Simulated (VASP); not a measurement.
# MgSc2Ga2 (P4/mbm) in VASP: further runs

One crystal, MgSc2Ga2, is run at these levels: LDA, PBEsol; tasks: single point.

Program: VASP 6.6.1. These are calculated values, not measurements. Logs are shortened: lines on timing, memory, paths and dates and some standing lists are left out, and cuts for length are marked.

### Step 1. The structure

Symmetry: P4/mbm, No. 127, tetragonal system. Conventional cell: a = 7.158 Å, b = 7.158 Å, c = 3.917 Å, α = 90.00°, β = 90.00°, γ = 90.00°. Around Ga (site symmetry m2m) lie 1 Ga at 2.54 Å and 2 Mg at 2.83 Å and 2 Sc at 2.83 Å. Sc (site symmetry m2m) has 6 Ga at 2.83 to 2.92 Å as nearest neighbours. Mg (site symmetry 4/m) is surrounded by 4 Ga at 2.83 Å.

### Step 2. Single point, LDA

Input file INCAR:

```
SYSTEM = MgSc2Ga2
  PREC = Accurate
  ENCUT = 520
  EDIFF = 1E-7
  ISMEAR = 0
  SIGMA = 0.02
  LREAL = .FALSE.
  LASPH = .TRUE.
  NELM = 100
  ALGO = Normal
  ISIF = 2
  LWAVE = .FALSE.
  LCHARG = .FALSE.
  GGA = CA
```

Input file KPOINTS:

```
regular mesh
0
G
  4 4 7
  0 0 0
```

Input file POSCAR:

```
MgSc2Ga2
1.0
    7.1577000000      0.0000000000      0.0000000000
    0.0000000000      7.1577000000      0.0000000000
    0.0000000000      0.0000000000      3.9166000000
Ga Sc Mg
4 4 2
Direct
    0.8747800000      0.6252200000      0.0000000000
    0.6252200000      0.1252200000      0.0000000000
    0.1252200000      0.3747800000      0.0000000000
    0.3747800000      0.8747800000      0.0000000000
    0.6731400000      0.8268600000      0.5000000000
    0.8268600000      0.3268600000      0.5000000000
    0.3268600000      0.1731400000      0.5000000000
    0.1731400000      0.6731400000      0.5000000000
    0.5000000000      0.5000000000      0.0000000000
    0.0000000000      0.0000000000      0.0000000000
```

Potentials or basis: VASP PAW LDA potentials, release 64 (Ga_d, Sc_sv, Mg).

Command:

```bash
cat potpaw_LDA.64/Ga_d/POTCAR potpaw_LDA.64/Sc_sv/POTCAR potpaw_LDA.64/Mg/POTCAR > POTCAR
mpirun -np 1 vasp_std > vasp.out
```

OUTCAR:

```text
SYSTEM = MgSc2Ga2
   PREC = Accurate
   ENCUT = 520
   EDIFF = 1E-7
   ISMEAR = 0
   LREAL = .FALSE.
   LASPH = .TRUE.
   NELM = 100
   ISIF = 2
   GGA = CA

 ion  position               nearest neighbor table
   1  0.875  0.625  0.000-   3 2.54   9 2.83  10 2.83   5 2.83   5 2.83   8 2.92   6 2.92   6 2.92
                             8 2.92
   2  0.625  0.125  0.000-   4 2.54   9 2.83  10 2.83   6 2.83   6 2.83   7 2.92   5 2.92   5 2.92
                             7 2.92
   3  0.125  0.375  0.000-   1 2.54   9 2.83  10 2.83   7 2.83   7 2.83   8 2.92   6 2.92   6 2.92
                             8 2.92
   4  0.375  0.875  0.000-   2 2.54   9 2.83  10 2.83   8 2.83   8 2.83   5 2.92   5 2.92   7 2.92
                             7 2.92
   5  0.673  0.827  0.500-   1 2.83   1 2.83   4 2.92   2 2.92   2 2.92   4 2.92  10 3.29   9 3.29
                             9 3.29  10 3.29
   6  0.827  0.327  0.500-   2 2.83   2 2.83   3 2.92   1 2.92   1 2.92   3 2.92  10 3.29   9 3.29
                             9 3.29  10 3.29
   7  0.327  0.173  0.500-   3 2.83   3 2.83   4 2.92   2 2.92   2 2.92   4 2.92  10 3.29   9 3.29
                             9 3.29  10 3.29
   8  0.173  0.673  0.500-   4 2.83   4 2.83   1 2.92   1 2.92   3 2.92   3 2.92  10 3.29   9 3.29
                             9 3.29  10 3.29
   9  0.500  0.500  0.000-   1 2.83   2 2.83   3 2.83   4 2.83   5 3.29   6 3.29   7 3.29   8 3.29
                             5 3.29   6 3.29   7 3.29   8 3.29
  10  0.000  0.000  0.000-   1 2.83   2 2.83   3 2.83   4 2.83   5 3.29   6 3.29   7 3.29   8 3.29
                             5 3.29   6 3.29   7 3.29   8 3.29

  LATTYP: Found a simple tetragonal cell.
 ALAT       =     7.1577000000
 C/A-ratio  =     0.5471869455

  Lattice vectors:

 A1 = (   7.1577000000,   0.0000000000,   0.0000000000)
 A2 = (   0.0000000000,   7.1577000000,   0.0000000000)
 A3 = (   0.0000000000,   0.0000000000,   3.9166000000)

Analysis of symmetry for initial positions (statically):
=====================================================================
 Subroutine PRICEL returns:
 Original cell was already a primitive cell.

 Routine SETGRP: Setting up the symmetry group for a
 simple tetragonal supercell.

 Subroutine GETGRP returns: Found 16 space group operations
 (whereof  8 operations were pure point group operations)
 out of a pool of 16 trial point group operations.

The static configuration has the point symmetry C_4h.
 The point group associated with its full space group is D_4h.

Analysis of symmetry for dynamics (positions and initial velocities):
=====================================================================
 Subroutine PRICEL returns:
 Original cell was already a primitive cell.

 Routine SETGRP: Setting up the symmetry group for a
 simple tetragonal supercell.

 Subroutine GETGRP returns: Found 16 space group operations
 (whereof  8 operations were pure point group operations)
 out of a pool of 16 trial point group operations.

The dynamic configuration has the point symmetry C_4h.
 The point group associated with its full space group is D_4h.

 Subroutine INISYM returns: Found 16 space group operations
 (whereof  8 operations are pure point group operations),
 and found     1 'primitive' translations

----------------------------------------------------------------------------------------

                                     Primitive cell

  volume of cell :     200.6579

  direct lattice vectors                    reciprocal lattice vectors
     7.157700000  0.000000000  0.000000000     0.139709683  0.000000000  0.000000000
     0.000000000  7.157700000  0.000000000     0.000000000  0.139709683  0.000000000
     0.000000000  0.000000000  3.916600000     0.000000000  0.000000000  0.255323495

  length of vectors
     7.157700000  7.157700000  3.916600000     0.139709683  0.139709683  0.255323495

  position of ions in fractional coordinates (direct lattice)
     0.874780000  0.625220000  0.000000000
     0.625220000  0.125220000  0.000000000
     0.125220000  0.374780000  0.000000000
     0.374780000  0.874780000  0.000000000
     0.673140000  0.826860000  0.500000000
     0.826860000  0.326860000  0.500000000
     0.326860000  0.173140000  0.500000000
     0.173140000  0.673140000  0.500000000
     0.500000000  0.500000000  0.000000000
     0.000000000  0.000000000  0.000000000

  ion indices of the primitive-cell ions
   primitive index   ion index
                 1           1
                 2           2
                 3           3
                 4           4
                 5           5
                 6           6
                 7           7
                 8           8
                 9           9
                10          10

----------------------------------------------------------------------------------------

 KPOINTS: regular mesh

Automatic generation of k-mesh.
 Grid dimensions read from file:
 generate k-points for:    4    4    7

 Generating k-lattice:

  Cartesian coordinates                     Fractional coordinates (reciprocal lattice)
     0.034927421  0.000000000  0.000000000     0.250000000  0.000000000  0.000000000
     0.000000000  0.034927421  0.000000000     0.000000000  0.250000000  0.000000000
     0.000000000  0.000000000  0.036474785     0.000000000  0.000000000  0.142857143

  Length of vectors
     0.034927421  0.034927421  0.036474785

  Shift w.r.t. Gamma in fractional coordinates (k-lattice)
     0.000000000  0.000000000  0.000000000

 Subroutine IBZKPT returns following result:
 ===========================================

 Found     24 irreducible k-points:

 Following reciprocal coordinates:
            Coordinates               Weight
  0.000000  0.000000  0.000000      1.000000
  0.250000  0.000000  0.000000      4.000000
  0.500000  0.000000  0.000000      2.000000
  0.250000  0.250000  0.000000      4.000000
  0.500000  0.250000  0.000000      4.000000
  0.500000  0.500000  0.000000      1.000000
[... 16 lines left out ...]
  0.500000  0.250000  0.428571      8.000000
  0.500000  0.500000  0.428571      2.000000
   k-points           NKPTS =     24   k-points in BZ     NKDIM =     24   number of bands    NBANDS=     60
   number of dos      NEDOS =    301   number of ions     NIONS =     10
   total plane-waves  NPLWV =  87480
   dimension x,y,z NGX =    54 NGY =   54 NGZ =   30
   dimension x,y,z NGXF=   108 NGYF=  108 NGZF=   60
   ions per type =               4   4   2
   NGX,Y,Z   is equivalent  to a cutoff of  12.54, 12.54, 12.73 a.u.
   NGXF,Y,Z  is equivalent  to a cutoff of  25.08, 25.08, 25.47 a.u.
 SYSTEM =  MgSc2Ga2
   PREC   = accura    normal or accurate (medium, high low for compatibility)
   ISTART =      0    job   : 0-new  1-cont  2-samecut
   ICHARG =      2    charge: 1-file 2-atom 10-const
   ISPIN  =      1    spin polarized calculation?
   LNONCOLLINEAR =      F non collinear calculations
   LSORBIT =      F    spin-orbit coupling
   LASPH  =      T    aspherical Exc in radial PAW
   ENCUT  =  520.0 eV  38.22 Ry    6.18 a.u.  13.31 13.31  7.28*2*pi/ulx,y,z
   NELM   =    100;   NELMIN=  2; NELMDL= -5     # of ELM steps
   EDIFF  = 0.1E-06   stopping-criterion for ELM
   LREAL  =      F    real-space projection
   EDIFFG = 0.1E-05   stopping-criterion for IOM
   NSW    =      0    number of steps for IOM
   IBRION =     -1    ionic relax: 0-MD 1-quasi-New 2-CG
   NFREE  =      0    steps in history (QN), initial steepest desc. (CG)
   ISIF   =      2    stress and relaxation
   ISYM   =      2    0-nonsym 1-usesym 2-fastsym
   POTIM  = 0.5000    time-step for ionic-motion
   TEBEG  =    0.0;   TEEND  =   0.0 temperature during run
   PSTRESS=    0.0 pullay stress
   NELECT =     100.0000    total number of electrons
   NUPDOWN=      -1.0000    fix difference up-down
   EMIN   =  10.00;   EMAX   =-10.00  energy-range for DOS
   EFERMI =   0.00;   METHOD = LEGACY
   ISMEAR =     0;   SIGMA  =   0.02  broadening in eV -4-tet -1-fermi 0-gaus
   EFERMI_NEDOS =   21; number of points for ismear=-14 and -15
   IALGO  =     38    algorithm
   IMIX   =      4    mixing-type and parameters
     AMIX     =   0.40;   BMIX     =  1.00
     AMIX_MAG =   1.60;   BMIX_MAG =  1.00
  volume/ion in A,a.u.               =      20.07       135.41
  Fermi-wavevector in a.u.,A,eV,Ry     =   1.297944  2.452759 22.921187  1.684660
  Thomas-Fermi vector in A             =   2.429304
   LORBIT       =      0    0 simple, 1 ext, 2 COOP (PROOUT), +10 PAW based schemes
   GGA     = CA    functional components
   LHFCALC =     F    Hartree Fock is set to
   AEXX    =    0.0000 exact exchange contribution
   IVDW    =     0    specifies the selected vdW correction
   LEPSILON=     F    determine dielectric tensor
   LRPA    =     F    only Hartree local field effects (RPA)
 non-spin polarized calculation
 Gauss-broadening in eV      SIGMA  =   0.02
  energy-cutoff  :      520.00
  volume of cell :      200.66
 maximum number of plane-waves:      5452
 NGX is ok and might be reduce to    54
   NGX = 27   NGY = 27   NGZ = 15

 number of electron     100.0000000 magnetization

 number of electron      99.9999974 magnetization

 Free energy of the ion-electron system (eV)
  ---------------------------------------------------
  ext. energy  EPLUGINS =         0.00000000
  ---------------------------------------------------
  free energy    TOTEN  =       -50.62128163 eV

  energy without entropy =      -50.61995361  energy(sigma->0) =      -50.62061762

 E-fermi :   4.1570     XC(G=0): -10.6039

 val. band max:        4.1453152359   @ k =   0.2500   0.0000   0.0000
 cond. band min:       4.1638950010   @ k =   0.5000   0.0000   0.4286
 fundamental gap:      0.0185797652
 Fermi energy:         4.1570302543

 k-point     1 :       0.0000    0.0000    0.0000
  band No.  band energies     occupation
      1     -44.7342      2.00000
      2     -44.7267      2.00000
      3     -44.7260      2.00000
      4     -44.7260      2.00000
      5     -23.7928      2.00000
      6     -23.7775      2.00000
[... 52 lines left out ...]
     59       6.3248      0.00000
     60       6.4753      0.00000

 k-point     2 :       0.2500    0.0000    0.0000
  band No.  band energies     occupation
      1     -44.7333      2.00000
      2     -44.7285      2.00000
      3     -44.7258      2.00000
      4     -44.7253      2.00000
      5     -23.7911      2.00000
      6     -23.7805      2.00000
[... 52 lines left out ...]
     59       6.3601      0.00000
     60       6.4664      0.00000

 k-point     3 :       0.5000    0.0000    0.0000
  band No.  band energies     occupation
      1     -44.7311      2.00000
      2     -44.7311      2.00000
      3     -44.7253      2.00000
      4     -44.7253      2.00000
      5     -23.7866      2.00000
      6     -23.7866      2.00000
[... 1312 lines left out ...]
     59       6.7532      0.00000
     60       6.7996      0.00000

 k-point    24 :       0.5000    0.5000    0.4286
  band No.  band energies     occupation
      1     -44.7284      2.00000
      2     -44.7284      2.00000
      3     -44.7241      2.00000
      4     -44.7241      2.00000
      5     -23.7716      2.00000
      6     -23.7716      2.00000
[... 52 lines left out ...]
     59       6.8013      0.00000
     60       6.9039      0.00000

------------------------ aborting loop because EDIFF is reached ----------------------------------------

  FORCE on cell =-STRESS in cart. coord.  units (eV):
  Direction    XX          YY          ZZ          XY          YZ          ZX
  --------------------------------------------------------------------------------------
  -------------------------------------------------------------------------------------
  Total       -6.2900999     -6.2900999     -6.4551432      0.0000000     -0.0000000      0.0000000
  in kB      -50.2240720    -50.2240720    -51.5418807      0.0000000     -0.0000000      0.0000000
  external PRESSURE =     -50.6633416 kB  Pullay stress =       0.0000000 kB

 VOLUME and BASIS-vectors are now :
 -----------------------------------------------------------------------------
  energy-cutoff  :      520.00
  volume of cell :      200.66
      direct lattice vectors                 reciprocal lattice vectors
     7.157700000  0.000000000  0.000000000     0.139709683  0.000000000  0.000000000
     0.000000000  7.157700000  0.000000000     0.000000000  0.139709683  0.000000000
     0.000000000  0.000000000  3.916600000     0.000000000  0.000000000  0.255323495

 POSITION                                       TOTAL-FORCE (eV/Angst)
 -----------------------------------------------------------------------------------
      6.26141      4.47514      0.00000         0.049228     -0.049228      0.000000
      4.47514      0.89629      0.00000        -0.049228     -0.049228      0.000000
      0.89629      2.68256      0.00000        -0.049228      0.049228     -0.000000
      2.68256      6.26141      0.00000         0.049228      0.049228     -0.000000
      4.81813      5.91842      1.95830        -0.057241      0.057241      0.000000
      5.91842      2.33957      1.95830         0.057241      0.057241     -0.000000
      2.33957      1.23928      1.95830         0.057241     -0.057241     -0.000000
      1.23928      4.81813      1.95830        -0.057241     -0.057241      0.000000
      3.57885      3.57885      0.00000         0.000000     -0.000000     -0.000000
      0.00000      0.00000      0.00000         0.000000     -0.000000     -0.000000
 -----------------------------------------------------------------------------------
    total drift:                                0.000000      0.000000      0.000000

  FREE ENERGIE OF THE ION-ELECTRON SYSTEM (eV)
  ---------------------------------------------------
  free  energy   TOTEN  =       -50.6212816287 eV

  energy  without entropy=      -50.6199536139  energy(sigma->0) =      -50.62061762
```

It took 3.6 min on 1 thread of Intel Xeon 6975P-C (Granite Rapids), shared host; peak memory 0.36 GiB.

What came out:

```
Free energy            : -50.6213 eV
Pressure               : -5.1 GPa
Largest force          : 0.081 eV/Å
Band gap on the k mesh : none (metal or under the smearing width)
```

Forces on the atoms (eV/Å):
```
Ga   0.049 -0.049  0.000
Ga  -0.049 -0.049  0.000
Ga  -0.049  0.049  0.000
Ga   0.049  0.049  0.000
Sc  -0.057  0.057  0.000
Sc   0.057  0.057  0.000
Sc   0.057 -0.057  0.000
Sc  -0.057 -0.057  0.000
Mg   0.000  0.000  0.000
Mg   0.000  0.000  0.000
```

Stress tensor (GPa, compression positive):
```
-5.02  0.00  0.00
 0.00 -5.02  0.00
 0.00  0.00 -5.15
```

### Step 3. Single point, LDA

Input file run.py:

```python
from ase.calculators.vasp import Vasp
from ase.dft.bandgap import bandgap
from ase.io import read

atoms = read('POSCAR')
calc = Vasp(
    directory='calc',
    xc='lda',
    pp='LDA',
    setups='recommended',
    prec='Accurate',
    encut=520,
    ediff=1e-07,
    ismear=0,
    sigma=0.02,
    lreal=False,
    lasph=True,
    nelm=80,
    algo='Normal',
    isif=2,
    lwave=False,
    lcharg=False,
    kpts=[4, 4, 7],
    gamma=True,
    nbands=61,
)
atoms.calc = calc

print('energy (eV):', atoms.get_potential_energy())
print('free energy (eV):', atoms.get_potential_energy(force_consistent=True))
print('forces (eV/A):')
print(atoms.get_forces())
print('stress (eV/A^3, Voigt):', atoms.get_stress())
print('Fermi level (eV):', calc.get_fermi_level())
gap, top, bottom = bandgap(calc)
print('band gap (eV):', gap, 'from (spin, k, band)', top, 'to', bottom)
```

POSCAR is that of step 2.

Potentials or basis: VASP PAW LDA potentials, release 64 (Ga_d, Sc_sv, Mg).

Command:

```bash
python run.py
```

Wall time 3.6 min (1 thread of Intel Xeon 6975P-C (Granite Rapids), shared host); peak memory 0.36 GiB.

It converged, with:

```
Free energy            : -50.6213 eV
Pressure               : -5.1 GPa
Largest force          : 0.081 eV/Å
Band gap on the k mesh : none (metal or under the smearing width)
```

Forces in eV/Å, atoms in the order of the input:
```
Ga   0.049 -0.049  0.000
Ga  -0.049 -0.049  0.000
Ga  -0.049  0.049  0.000
Ga   0.049  0.049  0.000
Sc  -0.057  0.057  0.000
Sc   0.057  0.057  0.000
Sc   0.057 -0.057  0.000
Sc  -0.057 -0.057  0.000
Mg   0.000  0.000  0.000
Mg   0.000  0.000  0.000
```

Stress tensor (GPa, compression positive):
```
-5.02  0.00  0.00
 0.00 -5.02  0.00
 0.00  0.00 -5.15
```

Levels at points of the mesh, in eV from the Fermi level:
```csv
k point,band 47,band 48,band 49,band 50,band 51,band 52,band 53,band 54
"(0.00, 0.00, 0.00)",-0.12,0.32,0.50,0.50,0.69,0.69,1.09,1.10
"(0.50, 0.00, 0.00)",-0.11,-0.11,0.07,0.07,0.30,0.30,0.77,0.77
"(0.50, 0.50, 0.00)",-0.33,-0.33,-0.01,-0.01,0.42,0.42,0.54,0.54
```

### Step 4. Single point, PBEsol

run.py: that of step 3 with these lines changed.

```diff
@@ -7,14 +7,14 @@
     directory='calc',
-    xc='lda',
-    pp='LDA',
-    setups='recommended',
+    xc='pbesol',
+    pp='PBE',
+    setups='minimal',
     prec='Accurate',
-    encut=520,
+    encut=500,
     ediff=1e-07,
     ismear=0,
-    sigma=0.02,
-    lreal=False,
+    sigma=0.05,
+    lreal='On',
     lasph=True,
-    nelm=80,
-    algo='Normal',
+    nelm=100,
+    algo='Fast',
     isif=2,
@@ -22,5 +22,5 @@
     lcharg=False,
-    kpts=[4, 4, 7],
+    kpts=[3, 3, 5],
     gamma=True,
-    nbands=61,
+    nbands=41,
 )
```

POSCAR is that of step 3.

Potentials or basis: VASP PAW PBE potentials, release 64 (Ga, Sc_sv, Mg).

Command:

```bash
python run.py
```

What it wrote:

```text
energy (eV): -53.81327688
free energy (eV): -53.81661489
forces (eV/A):
[[ 0.34570137 -0.34570137 -0.        ]
 [-0.34570137 -0.34570137  0.        ]
 [-0.34570137  0.34570137  0.        ]
 [ 0.34570137  0.34570137 -0.        ]
 [-0.993405    0.993405   -0.        ]
 [ 0.993405    0.993405   -0.        ]
 [ 0.993405   -0.993405    0.        ]
 [-0.993405   -0.993405    0.        ]
 [ 0.         -0.         -0.        ]
 [ 0.         -0.         -0.        ]]
stress (eV/A^3, Voigt): [ 0.03469827  0.03469827  0.00908846 -0.         -0.         -0.        ]
Fermi level (eV): 3.21259156
band gap (eV): 0.0 from (spin, k, band) (None, None, None) to (None, None, None)
```

OUTCAR:

```text
ENCUT = 500.000000
   EDIFF = 1.00e-07
   GGA = PS
   PREC = Accurate
   ISIF = 2
   ISMEAR = 0
   NELM = 100
[... 645 lines left out ...]
      1.23928      4.81813      1.95830        -0.993405     -0.993405      0.000000
      3.57885      3.57885      0.00000         0.000000     -0.000000     -0.000000
      0.00000      0.00000      0.00000         0.000000     -0.000000     -0.000000
 -----------------------------------------------------------------------------------
    total drift:                               -0.000000     -0.000000     -0.000000

  FREE ENERGIE OF THE ION-ELECTRON SYSTEM (eV)
  ---------------------------------------------------
  free  energy   TOTEN  =       -53.8166148859 eV

  energy  without entropy=      -53.8099388647  energy(sigma->0) =      -53.81327688
```

INCAR:

```text
ENCUT = 500.000000
SIGMA = 0.050000
EDIFF = 1.00e-07
ALGO = Fast
GGA = PS
PREC = Accurate
ISIF = 2
ISMEAR = 0
NBANDS = 41
NELM = 100
LASPH = .TRUE.
LCHARG = .FALSE.
LWAVE = .FALSE.
LREAL = On
```

Run time: 2.1 min. Hardware: 1 thread of Intel Xeon 6975P-C (Granite Rapids), shared host; peak memory 0.28 GiB.

These settings aren't checked as converged (typed here: k = 3 × 3 × 5; LREAL = On): the numbers below hold their error.

What came out:

* Free energy: -53.8166 eV
* Pressure: -4.2 GPa
* Largest force: 1.405 eV/Å
* Band gap on the k mesh: none (metal or under the smearing width)

Caveat: the PAW data sets were made with another functional, which shifts forces and pressure a little.
